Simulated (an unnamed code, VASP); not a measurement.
**Ga36HN36 (start site: H_i (antibonding, by N)): VASP beside the unnamed code**

Wanted: the spread between two codes on one cell, functional and k mesh. The cell is taken from a series of runs on this material, whose earlier steps may have relaxed, scaled, displaced or heated it; both programs get it as it stands.

Calculated with the unnamed code; plane waves, with VASP 6.6.1 beside it; r2SCAN.

**1. The starting structure**

The cell holds 73 atoms: 36 Ga, 36 N and 1 H. Cell: a = 9.407 Å, b = 9.407 Å, c = 10.212 Å, α = 90.0°, β = 90.0°, γ = 120.0°. It derives from GaN (GaN (P6_3mc)). Nearest the centre at fractional (0.614, 0.562, 0.405): H73 at 0.16 Å, N53 at 0.88 Å, Ga18 at 1.99 Å, Ga30 at 2.00 Å, Ga17 at 2.01 Å, N69 at 2.37 Å, N57 at 2.37 Å, N54 at 2.71 Å. The cell carries charge +1.

Coordinates:

```cif
data_structure
_symmetry_space_group_name_H-M 'P 1'
_symmetry_Int_Tables_number 1
_cell_length_a 9.4066
_cell_length_b 9.4066
_cell_length_c 10.2121
_cell_angle_alpha 90.000
_cell_angle_beta 90.000
_cell_angle_gamma 120.000
_cell_volume 782.55
loop_
_atom_site_label
_atom_site_type_symbol
_atom_site_fract_x
_atom_site_fract_y
_atom_site_fract_z
_atom_site_occupancy
Ga1 Ga 0.22042 0.10876 0.24856 1
Ga2 Ga 0.10877 0.22100 0.50063 1
Ga3 Ga 0.22285 0.11161 0.74936 1
Ga4 Ga 0.11045 0.22119 0.99992 1
Ga5 Ga 0.22160 0.44254 0.24904 1
Ga6 Ga 0.11200 0.55655 0.50031 1
Ga7 Ga 0.22041 0.44292 0.75235 1
Ga8 Ga 0.11149 0.55580 0.00068 1
Ga9 Ga 0.22250 0.77664 0.24973 1
Ga10 Ga 0.11266 0.89072 0.49957 1
Ga11 Ga 0.22323 0.77808 0.75004 1
Ga12 Ga 0.11149 0.88862 0.99969 1
Ga13 Ga 0.55649 0.10873 0.24865 1
Ga14 Ga 0.44272 0.21887 0.50032 1
Ga15 Ga 0.55701 0.11166 0.74934 1
Ga16 Ga 0.44344 0.21987 0.99737 1
Ga17 Ga 0.55286 0.43693 0.23588 1
Ga18 Ga 0.43167 0.55756 0.50784 1
Ga19 Ga 0.55704 0.44569 0.75164 1
Ga20 Ga 0.44360 0.55559 0.99897 1
Ga21 Ga 0.55499 0.77605 0.24920 1
Ga22 Ga 0.44502 0.89077 0.49964 1
Ga23 Ga 0.55664 0.77940 0.75142 1
Ga24 Ga 0.44425 0.88861 0.99971 1
Ga25 Ga 0.88857 0.10899 0.24956 1
Ga26 Ga 0.77909 0.22108 0.50059 1
Ga27 Ga 0.88912 0.11008 0.75073 1
Ga28 Ga 0.77775 0.22124 0.99994 1
Ga29 Ga 0.88948 0.44263 0.24903 1
Ga30 Ga 0.79345 0.55764 0.50790 1
Ga31 Ga 0.89100 0.44300 0.75231 1
Ga32 Ga 0.77923 0.55567 0.99885 1
Ga33 Ga 0.88937 0.77614 0.24903 1
Ga34 Ga 0.77747 0.88822 0.50141 1
Ga35 Ga 0.89115 0.77954 0.75145 1
Ga36 Ga 0.77763 0.88828 0.00058 1
N37 N 0.22437 0.11469 0.43723 1
N38 N 0.11069 0.22055 0.18822 1
N39 N 0.22181 0.11058 0.93721 1
N40 N 0.11122 0.22196 0.68829 1
N41 N 0.21897 0.44224 0.43768 1
N42 N 0.11161 0.55467 0.18882 1
N43 N 0.22131 0.44356 0.93945 1
N44 N 0.11212 0.55574 0.68828 1
N45 N 0.22280 0.77871 0.43822 1
N46 N 0.11088 0.88704 0.18828 1
N47 N 0.22230 0.77751 0.93814 1
N48 N 0.11250 0.88957 0.68747 1
N49 N 0.55706 0.11483 0.43735 1
N50 N 0.44193 0.21571 0.18642 1
N51 N 0.55576 0.11060 0.93721 1
N52 N 0.44678 0.22537 0.68609 1
N53 N 0.56444 0.46024 0.43428 1
N54 N 0.44402 0.55323 0.18812 1
N55 N 0.55555 0.44395 0.93942 1
N56 N 0.44392 0.55536 0.69180 1
N57 N 0.55431 0.77589 0.43884 1
N58 N 0.44450 0.88697 0.18832 1
N59 N 0.55556 0.77770 0.93896 1
N60 N 0.44546 0.88961 0.68753 1
N61 N 0.88777 0.10875 0.43801 1
N62 N 0.77806 0.22061 0.18826 1
N63 N 0.88849 0.11008 0.93860 1
N64 N 0.77897 0.22202 0.68825 1
N65 N 0.89069 0.44237 0.43769 1
N66 N 0.77791 0.55342 0.18794 1
N67 N 0.88943 0.44362 0.93939 1
N68 N 0.77994 0.55552 0.69187 1
N69 N 0.88820 0.77590 0.43860 1
N70 N 0.77735 0.88651 0.18906 1
N71 N 0.88925 0.77782 0.93895 1
N72 N 0.77807 0.88787 0.68886 1
H73 H 0.62470 0.58076 0.40262 1
```

**2. VASP: single point, r2SCAN**

With cell and atoms fixed, the geometry can't cause a difference; cores, projectors, grids and the points listed under the comparison can.

Lines of VASP's logs that name or quote its potential files are left out.

Input file INCAR:

```
SYSTEM = Ga36HN36
PREC = Accurate
ENCUT = 580
EDIFF = 1E-06
NELM = 120
ISMEAR = -1
SIGMA = 0.01
LREAL = Auto
ALGO = Normal
METAGGA = R2SCAN
LASPH = .TRUE.
NELECT = 648
NBANDS = 376
LORBIT = 11
LWAVE = .FALSE.
LCHARG = .FALSE.
ISIF = 2
ISYM = 0
GGA_COMPAT = .FALSE.
EFERMI = MIDGAP
LMIXTAU = .TRUE.
KPAR = 4
```

Input file POSCAR:

```
Ga36HN36
1.0
    9.4065703697      0.0000000000      0.0000000000
   -4.7032851849      8.1463289027      0.0000000000
    0.0000000000      0.0000000000     10.2121482808
Ga N H
36 36 1
Direct
    0.2204150726      0.1087599993      0.2485621957
    0.1087658331      0.2210016589      0.5006290912
    0.2228523907      0.1116107511      0.7493566066
    0.1104472586      0.2211912051      0.9999192943
    0.2215953326      0.4425418606      0.2490419811
    0.1119986521      0.5565529222      0.5003072477
    0.2204112743      0.4429212031      0.7523521570
    0.1114934896      0.5557950902      0.0006756323
    0.2224960825      0.7766393479      0.2497260891
    0.1126554748      0.8907169305      0.4995743078
    0.2232333640      0.7780791054      0.7500383906
    0.1114877174      0.8886212972      0.9996890918
    0.5564937201      0.1087283674      0.2486480710
    0.4427221836      0.2188706372      0.5003163564
    0.5570109901      0.1116556574      0.7493419416
    0.4434416706      0.2198705136      0.9973689697
    0.5528601060      0.4369315720      0.2358834404
    0.4316718713      0.5575602015      0.5078388548
    0.5570407855      0.4456882150      0.7516423257
    0.4436025806      0.5555867710      0.9989694225
    0.5549901879      0.7760493285      0.2492024402
    0.4450163974      0.8907700061      0.4996376783
    0.5566351287      0.7794046170      0.7514184261
    0.4442459405      0.8886109246      0.9997113629
    0.8885656728      0.1089875272      0.2495600367
    0.7790900171      0.2210760879      0.5005949282
    0.8891211660      0.1100764403      0.7507282559
    0.7777485374      0.2212438141      0.9999409470
    0.8894793616      0.4426322954      0.2490344008
    0.7934549669      0.5576427426      0.5078980233
    0.8909952161      0.4429956930      0.7523097154
    0.7792293885      0.5556672784      0.9988532541
    0.8893738742      0.7761391308      0.2490274700
    0.7774740816      0.8882217768      0.5014100280
    0.8911515120      0.7795383454      0.7514486737
    0.7776344347      0.8882803250      0.0005764856
    0.2243676780      0.1146884054      0.4372254038
    0.1106895369      0.2205457168      0.1882156490
    0.2218144332      0.1105847361      0.9372143524
    0.1112246877      0.2219563234      0.6882904735
    0.2189736649      0.4422416953      0.4376839279
    0.1116077828      0.5546708215      0.1888185993
    0.2213060592      0.4435594902      0.9394531044
    0.1121210351      0.5557352050      0.6882800989
    0.2228029422      0.7787137510      0.4382179085
    0.1108769569      0.8870390985      0.1882788248
    0.2223030050      0.7775092477      0.9381431659
    0.1124955227      0.8895675251      0.6874687316
    0.5570568338      0.1148295685      0.4373463013
    0.4419303158      0.2157112583      0.1864202825
    0.5557560666      0.1106029475      0.9372101081
    0.4467755545      0.2253731470      0.6860866005
    0.5644352087      0.4602399376      0.4342844167
    0.4440223956      0.5532271605      0.1881192577
    0.5555504901      0.4439457772      0.9394236439
    0.4439171916      0.5553636634      0.6917999974
    0.5543052178      0.7758880776      0.4388407142
    0.4445035796      0.8869722772      0.1883152512
    0.5555638364      0.7777047949      0.9389607185
    0.4454575142      0.8896055513      0.6875297576
    0.8877699378      0.1087524679      0.4380052191
    0.7780568449      0.2206119121      0.1882624114
    0.8884924037      0.1100765489      0.9386042805
    0.7789705076      0.2220174627      0.6882498431
    0.8906879582      0.4423704342      0.4376928375
    0.7779102060      0.5534172472      0.1879375055
    0.8894272364      0.4436195970      0.9393929194
    0.7799407845      0.5555175240      0.6918650747
    0.8881961211      0.7758984591      0.4386012816
    0.7773533384      0.8865084936      0.1890642770
    0.8892461120      0.7778237033      0.9389510903
    0.7780722431      0.8878728328      0.6888598538
    0.6247034613      0.5807576437      0.4026222124
```

Input file KPOINTS:

```
Points of the shifted mesh
8
Reciprocal
 0.2500000000  0.2500000000  0.2500000000 1
 0.2500000000  0.2500000000  0.7500000000 1
 0.2500000000  0.7500000000  0.2500000000 1
 0.2500000000  0.7500000000  0.7500000000 1
 0.7500000000  0.2500000000  0.2500000000 1
 0.7500000000  0.2500000000  0.7500000000 1
 0.7500000000  0.7500000000  0.2500000000 1
 0.7500000000  0.7500000000  0.7500000000 1
```

Potentials, in the order of the species: Ga_d, N and H (PBE family, release 64).

Started as:

```sh
$ mpirun -np 8 vasp_std
```

Numbers of over 12 decimals in the logs are rounded to 6 here.

Log:

```text
[banner, memory and clock lines left out]
running    8 mpi-ranks, on    1 nodes
[...]
|                                                                             |
|           W    W    AA    RRRRR   N    N  II  N    N   GGGG   !!!           |
|           W    W   A  A   R    R  NN   N  II  NN   N  G    G  !!!           |
|           W    W  A    A  R    R  N N  N  II  N N  N  G       !!!           |
|           W WW W  AAAAAA  RRRRR   N  N N  II  N  N N  G  GGG   !            |
|           WW  WW  A    A  R   R   N   NN  II  N   NN  G    G                |
|           W    W  A    A  R    R  N    N  II  N    N   GGGG   !!!           |
|                                                                             |
|     For optimal performance we recommend to set                             |
|       NCORE = 2 up to number-of-cores-per-socket                            |
|     NCORE specifies how many cores store one orbital (NPAR=cpu/NCORE).      |
|     This setting can greatly improve the performance of VASP for DFT.       |
[...]
DAV:   5    -0.973779060001E+03   -0.65264E+02   -0.64648E+02 10288   0.500E+01BRMIX: very serious problems
 the old and the new charge density differ
 old charge density:   649.00000 new  648.00001
BRMIX: very serious problems
 the old and the new charge density differ
 old charge density:   649.00000 new  648.00001
BRMIX: very serious problems
 the old and the new charge density differ
 old charge density:   649.00000 new  648.00001
BRMIX: very serious problems
 the old and the new charge density differ
 old charge density:   649.00000 new  648.00001
    0.443E+01
DAV:   6    -0.849835587620E+03    0.12394E+03   -0.23924E+02 10144   0.600E+01    0.144E+01
DAV:   7    -0.797116050966E+03    0.52720E+02   -0.58015E+01  6968   0.173E+01    0.100E+01
DAV:   8    -0.835038290125E+03   -0.37922E+02   -0.26465E+01  6928   0.366E+01    0.528E+00
DAV:   9    -0.805788180559E+03    0.29250E+02   -0.94957E+00  6856   0.122E+01    0.418E+00
[...]
DAV:  32    -0.796382012478E+03    0.95802E-05   -0.23253E-06  3792   0.331E-02    0.332E-03
DAV:  33    -0.796382011181E+03    0.12973E-05   -0.33470E-06  4800   0.772E-03    0.487E-03
DAV:  34    -0.796382010472E+03    0.70818E-06   -0.10239E-06  3392   0.314E-03
   1 F= -.79638201E+03 E0= -.79638201E+03  d E =0.000000E+00
```

OUTCAR, selected parts (step 2):

```text
  FREE ENERGIE OF THE ION-ELECTRON SYSTEM (eV)
  ---------------------------------------------------
  free  energy   TOTEN  =      -796.3820104724 eV

  energy  without entropy=     -796.3820104724  energy(sigma->0) =     -796.38201047

[... 1 further part left out ...]
```

The run ends at a pressure of 9.70 GPa, with forces up to 0.11 eV/Å.

**3. The unnamed code: single point, r2SCAN**

The unnamed code runs on its PAW soft_1 files.

The same cell, functional, mesh and smearing now go to the unnamed code.

Input file input.yaml:

```yaml
crystal:
  checkpoint: "../qp1.relax.run"
  host: checkpoint
total_charge: 1
basis:
  ecutwfc: 500
  xc_grid: 2
hamiltonian:
  xc: r2scan
  pseudopotentials: { kind: paw, paw: { folder: soft_1 } }
kpoints:
  mp_grid: { grid: [2, 2, 2], shift: [0.5, 0.5, 0.5] }
scf:
  occupations: { method: fermi_dirac, width: 0.01 }
  max_iter: 100
output:
  forces: true
  eigenvalues: true
  charged_corrections:
    epsilon: [5.83, 5.83, 6.02]
    static_epsilon: [10.1, 10.1, 11.19]
    defect_position: [0.614274, 0.561881, 0.405413]
  eigenstates: { localisation: true }
  populations: true
  band_densities: [{ bands: [v1, v1] }, { bands: [c1, c1] }]
  write_density: true
  write_potential: true
  volumetric_format: npy
  elf: true
checkpoint:
  read: "../qp1.relax.run"
  write: "../qp1.point.run"
  compress: false
  write_wavefunctions: false
  write_every: 100000
```

Started as:

```sh
$ dft run input.yaml --threads 8 --pin off --max-ram 15073MiB --backend cpu --events-out ev --progress --plain --runs-dir out
```

Log:

```text
crystal.checkpoint: the structure is that of <dir>, a `relax` run, at its step 7: its result, under r2scan at a charge of 1 e; 73 atoms read, 0 with a starting moment; crystal.structure_sha256 for this input is
Engine: dft, aarch64-unknown-linux-gnu
Pseudopotentials: kind: paw
Pseudopotential: Ga, paw, valence charge 13, recommended cutoff 500 eV (meta_gga), soft_1/Ga.paw
Pseudopotential: N, paw, valence charge 5, recommended cutoff 500 eV (meta_gga), soft_1/N.paw
Pseudopotential: H, paw, valence charge 1, recommended cutoff 500 eV (meta_gga), soft_1/H.paw
Functional definition: r2SCAN
  parameter k0 = 0.174
  parameter k1 = 0.065
  parameter a1 = 4.9479
  exchange = r2scan_x(k0 = k0, k1 = k1, a1 = a1)
  correlation = r2scan_c
Crystal: 73 atoms, lattice volume = 782.547 Å³
Basis set: ecut = 500 eV, 19861 PW (Γ), exchange–correlation on 144×144×150 points (8 copies of the dense FFT grid, shifted against one another)
Bands: 397, of which v1, the nominal top of the filled ones, is band 324 counted from 1 (323 counted from 0)
Symmetry: 1 space group operations
Space group: P1 (ITA 1), of the structure as read, at distance tolerance 9.2e-5 Å
k-points: 4 of 8 (time reversal used)
Non-local potential: Ga, projectors of the file, l = 0: 2, l = 1: 2, l = 2: 3, l = 3: 1
Non-local potential: N, projectors of the file, l = 0: 2, l = 1: 2, l = 2: 1
Non-local potential: H, projectors of the file, l = 0: 2, l = 1: 1
PAW form: soft (Blöchl's): semilocal exchange-correlation on the pseudo side does not see the compensation charge
PAW frozen core: Ga, regenerated for the run's functional (the file was generated under x = pbe(κ = 0.804, μ = 0.219515), c = pbe(β = 0.066725))
PAW frozen core: N, regenerated for the run's functional (the file was generated under x = pbe(κ = 0.804, μ = 0.219515), c = pbe(β = 0.066725))
PAW one-centre angular grid: Ga, 590 points (default); XC on 160 Gauss nodes
PAW one-centre angular grid: N, 302 points (default); XC on 160 Gauss nodes
PAW one-centre angular grid: H, 302 points (default); XC on 160 Gauss nodes
Initial density: read from a saved state, or passed on in memory by an earlier SCF of this step, an earlier step, the calling program or the single point that the run made first
Stability of the state it starts from, as read at its close in the unpolarized treatment: not read negative (Ritz values of 1 − χ₀K, real part plus size of imaginary part, from 1.1 to 1.3, by its mixing steps under no symmetry)
Initial wavefunctions: pseudopotential atomic-orbital guess — the wavefunctions supplied were not used: k-point sampling differs
Functional: x = r2scan, c = r2scan; τ floored in thin density (d = 2e-4 eV/Å³)
iter 1 solved again at ethr=4.12e-6 eV; its pass at ethr=3.10e-3 eV (dr2=2.67e-2 eV) is discarded
SCF iter   1: F=—  HF=-150375.003872 eV  |F-HF|=—  |Δ(HF+E_count)|=         —  Δρ=2.55e-3  dr2=2.79e-2  dr2_τ=2.24e-3  ethr=4.12e-6  ⟨swp⟩=3.5  Hψ=9183  notcnv=0
preconditioner: auto → Resta (q_TF=auto, 2.644 Å⁻¹)  ε∞=4.6  [insulator: Δε(μ)=3.579 eV  Ē_g=17.859 eV  σ=0.010 eV  W_gap=1.00  n_scr=236 (ndim 8)  ℏωp=33.8 eV  f_vac=0.007  D(μ)=0.00/eV (n_scr^D=0)  ε∞_Penn≈4.6]
SCF iter   2: F=—  HF=-150375.001257 eV  |F-HF|=—  |Δ(HF+E_count)|=   2.61e-3  Δρ=1.30e-3  dr2=5.06e-3  dr2_τ=4.45e-4  ethr=4.12e-6  ⟨swp⟩=2.0  Hψ=2306  notcnv=0
SCF iter   3: F=—  HF=-150375.002163 eV  |F-HF|=—  |Δ(HF+E_count)|=   9.06e-4  Δρ=4.18e-4  dr2=7.30e-4  dr2_τ=6.08e-5  ethr=7.80e-7  ⟨swp⟩=1.0  Hψ=1588  notcnv=0
SCF iter   4: F=—  HF=-150375.002399 eV  |F-HF|=—  |Δ(HF+E_count)|=   2.36e-4  Δρ=8.66e-5  dr2=4.55e-5  dr2_τ=1.35e-6  ethr=1.13e-7  ⟨swp⟩=2.0  Hψ=2740  notcnv=0
SCF iter   5: F=—  HF=-150375.002171 eV  |F-HF|=—  |Δ(HF+E_count)|=   2.28e-4  Δρ=4.57e-5  dr2=9.28e-6  dr2_τ=3.37e-7  ethr=7.02e-9  ⟨swp⟩=2.0  Hψ=2870  notcnv=0
SCF iter   6: F=—  HF=-150375.002175 eV  |F-HF|=—  |Δ(HF+E_count)|=   4.84e-6  Δρ=6.78e-6  dr2=3.51e-7  dr2_τ=2.60e-8  ethr=1.43e-9  ⟨swp⟩=2.0  Hψ=2884  notcnv=0
SCF iter   7: F=-150375.002176 eV  HF=-150375.002176 eV  |F-HF|=2.33e-8  |Δ(HF+E_count)|=   4.94e-8  Δρ=2.47e-6  dr2=4.18e-8  dr2_τ=6.19e-9  ethr=1.54e-11  ⟨swp⟩=7.5  Hψ=11066  notcnv=0
SCF 1 converged in 7 iterations: F = -150375.002176 eV  dr2 = 4.18e-8
  greatest PAW one-centre occupation: 0.994 electrons in one spin orbital (limit 2), on the Ga atom at site 57 (counted from 0), in its partial waves of l = 2
SCF converged after 7 iterations
Free energy (F): -150375.002176 eV
Harris-Foulkes:  -150375.002176 eV  (|F-HF|=2.33e-8)
Internal energy: -150375.002176 eV  (E = F + TS)
E sigma→0 (E₀):  -150375.002176 eV
Fermi energy:    11.863667 eV
--- Per-component energies (eV) ---
  E_band       = -128.067813
  E_kinetic    = 8737.165455
  E_local      = -49686.904524  (includes V_loc(G=0)·N_el)
  E_nonlocal   = -1903.077353
  E_hartree    = 31907.910548
  E_xc         = -4197.084387
[...]
k-point 3: bands = [... 320 lower, 9.5704, 9.7136, 9.9638, 10.0770, 13.6525, 14.7297, 15.0473, 15.1112, ... 69 higher]
--- Löwdin populations: 73 sites ---
  site symbol       q [e]
     0     Ga     12.1235
     1     Ga     12.1238
     2      N      5.8219
     3      N      5.8263
     4     Ga     12.1263
     5     Ga     12.1243
     6      N      5.8250
     7      N      5.8257
     8     Ga     12.1217
     9     Ga     12.1279
    10      N      5.8256
    11      N      5.8265
    12     Ga     12.1263
    13     Ga     12.1247
    14      N      5.8268
    15      N      5.8254
    16     Ga     12.1262
    17     Ga     12.1289
    18      N      5.8245
    19      N      5.8253
    20     Ga     12.1265
    21     Ga     12.1254
    22      N      5.8249
    23      N      5.8252
[...]
65     Ga     12.1367
    66      N      5.8298
    67      N      5.8254
    68     Ga     12.1241
    69     Ga     12.1249
    70      N      5.8262
    71      N      5.8256
    72      H      0.6886
  spilling = 0.001730 (of n_electrons = 648.000000)
--- Band densities, each state counted as filled ---
  window                                       electrons  max residual (eV)  cut levels
  bands: [v1, v1]                               2.000000             1.2e-9           0
  bands: [c1, c1]                               2.000000             1.4e-4           0
```

Run time: 78 s. Hardware: 8 threads of Arm Neoverse V2, shared host; peak memory 7 GiB.

**4. Differences**

Known differences besides the potentials themselves: VASP keeps PBE cores, the unnamed code makes them for the functional; the cutoff is 500 eV in the unnamed code and 580 eV in VASP (PREC = Accurate, projectors in real space). Total energies have different zeros and are not compared.

The two programs side by side:

| quantity | unnamed code | VASP | difference |
| --- | --- | --- | --- |
| gap on the k mesh (eV) | 3.573 | 3.562 | +0.011 |

The largest component of a force difference here is 75 meV/Å. A gap on the mesh is an upper bound, since the band edges may lie between its points. The cell carries a charge of +1 e against a uniform background, so its pressure also hangs on how the neutralising background is counted, and in a defect's cell a gap may be the spacing between its levels.

**5. Summary of results**

| Quantity | Value |
| --- | --- |
| difference in gap on the k mesh (single point, r2SCAN) | 0.011 eV |
| r.m.s. force difference (single point, r2SCAN) | 9.3 meV/Å |

**Reading.** The r.m.s. force difference is 9.3 meV/Å (single point, r2SCAN), within the 12 meV/Å picked in this series as the mark of a large difference. How closely two codes agree says nothing of how well the functional describes the real material.

[Lines on the potential files, build, host, timing and source positions are cut from VASP's logs without a mark.]

[Logs are printed without paths, hosts, clocks, repeated set-up lines and the standing remarks that a program may print on its own settings, such as how far it seeks lower states.]

[Hosts, paths, dates, database ids (printed as entryN), source tags and the programs' standing remarks are cut or masked in the printed files.]

[VASP runs that did not converge can be left out without a line of their own.]
